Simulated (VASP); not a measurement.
A run of VASP 6.6.1:

INCAR

```
SYSTEM = LaS
PREC     = Accurate       ! precision mode
ENCUT    = 600            ! plane-wave cutoff, eV
EDIFF    = 1E-7           ! SCF threshold, eV
ISMEAR   = 1              ! smearing method
SIGMA    = 0.1            ! smearing width, eV
LREAL    = .FALSE.        ! projectors in reciprocal space
LASPH    = .TRUE.         ! aspherical terms in the spheres
NELM     = 80             ! most SCF steps
ALGO     = Normal         ! electronic algorithm
ISIF     = 3              ! what is computed and relaxed
LWAVE    = .FALSE.        ! write WAVECAR
LCHARG   = .FALSE.        ! write CHGCAR
METAGGA  = R2SCAN         ! meta-GGA
LMIXTAU  = .TRUE.       
IBRION   = 2              ! ionic algorithm
NSW      = 90             ! ionic steps
EDIFFG   = -0.005         ! ionic threshold
```

File KPOINTS:

```
regular mesh
0
G
  12 12 12
  0 0 0
```

POSCAR

```
LaS                                     
1.0
   -0.0000000000      2.9414478809      2.9414478809
    2.9414478809      0.0000000000      2.9414478809
    2.9414478809      2.9414478809      0.0000000000
  La              S             
     1     1
Direct
     0.0000000000000000    0.0000000000000000    0.0000000000000000
     0.5000000000000000    0.5000000000000000    0.5000000000000000
```

Potentials or basis: VASP PAW PBE potentials, release 64 (La, S).

Launch:

```sh
$ cat potpaw_PBE.64/La/POTCAR potpaw_PBE.64/S/POTCAR > POTCAR
$ mpirun -np 1 vasp_std > vasp.out
```

Hardware: 1 thread of Intel(R) Xeon(R) 6975P-C (Granite Rapids), on a shared host.

Problem. Estimate the wall time of this run.

Solution. It took 3.5 min on 1 thread of Intel(R) Xeon(R) 6975P-C (Granite Rapids), with other jobs on the host, peak memory 0.28 GiB. Counts: scf iterations 28, k points 72, ion steps 1.
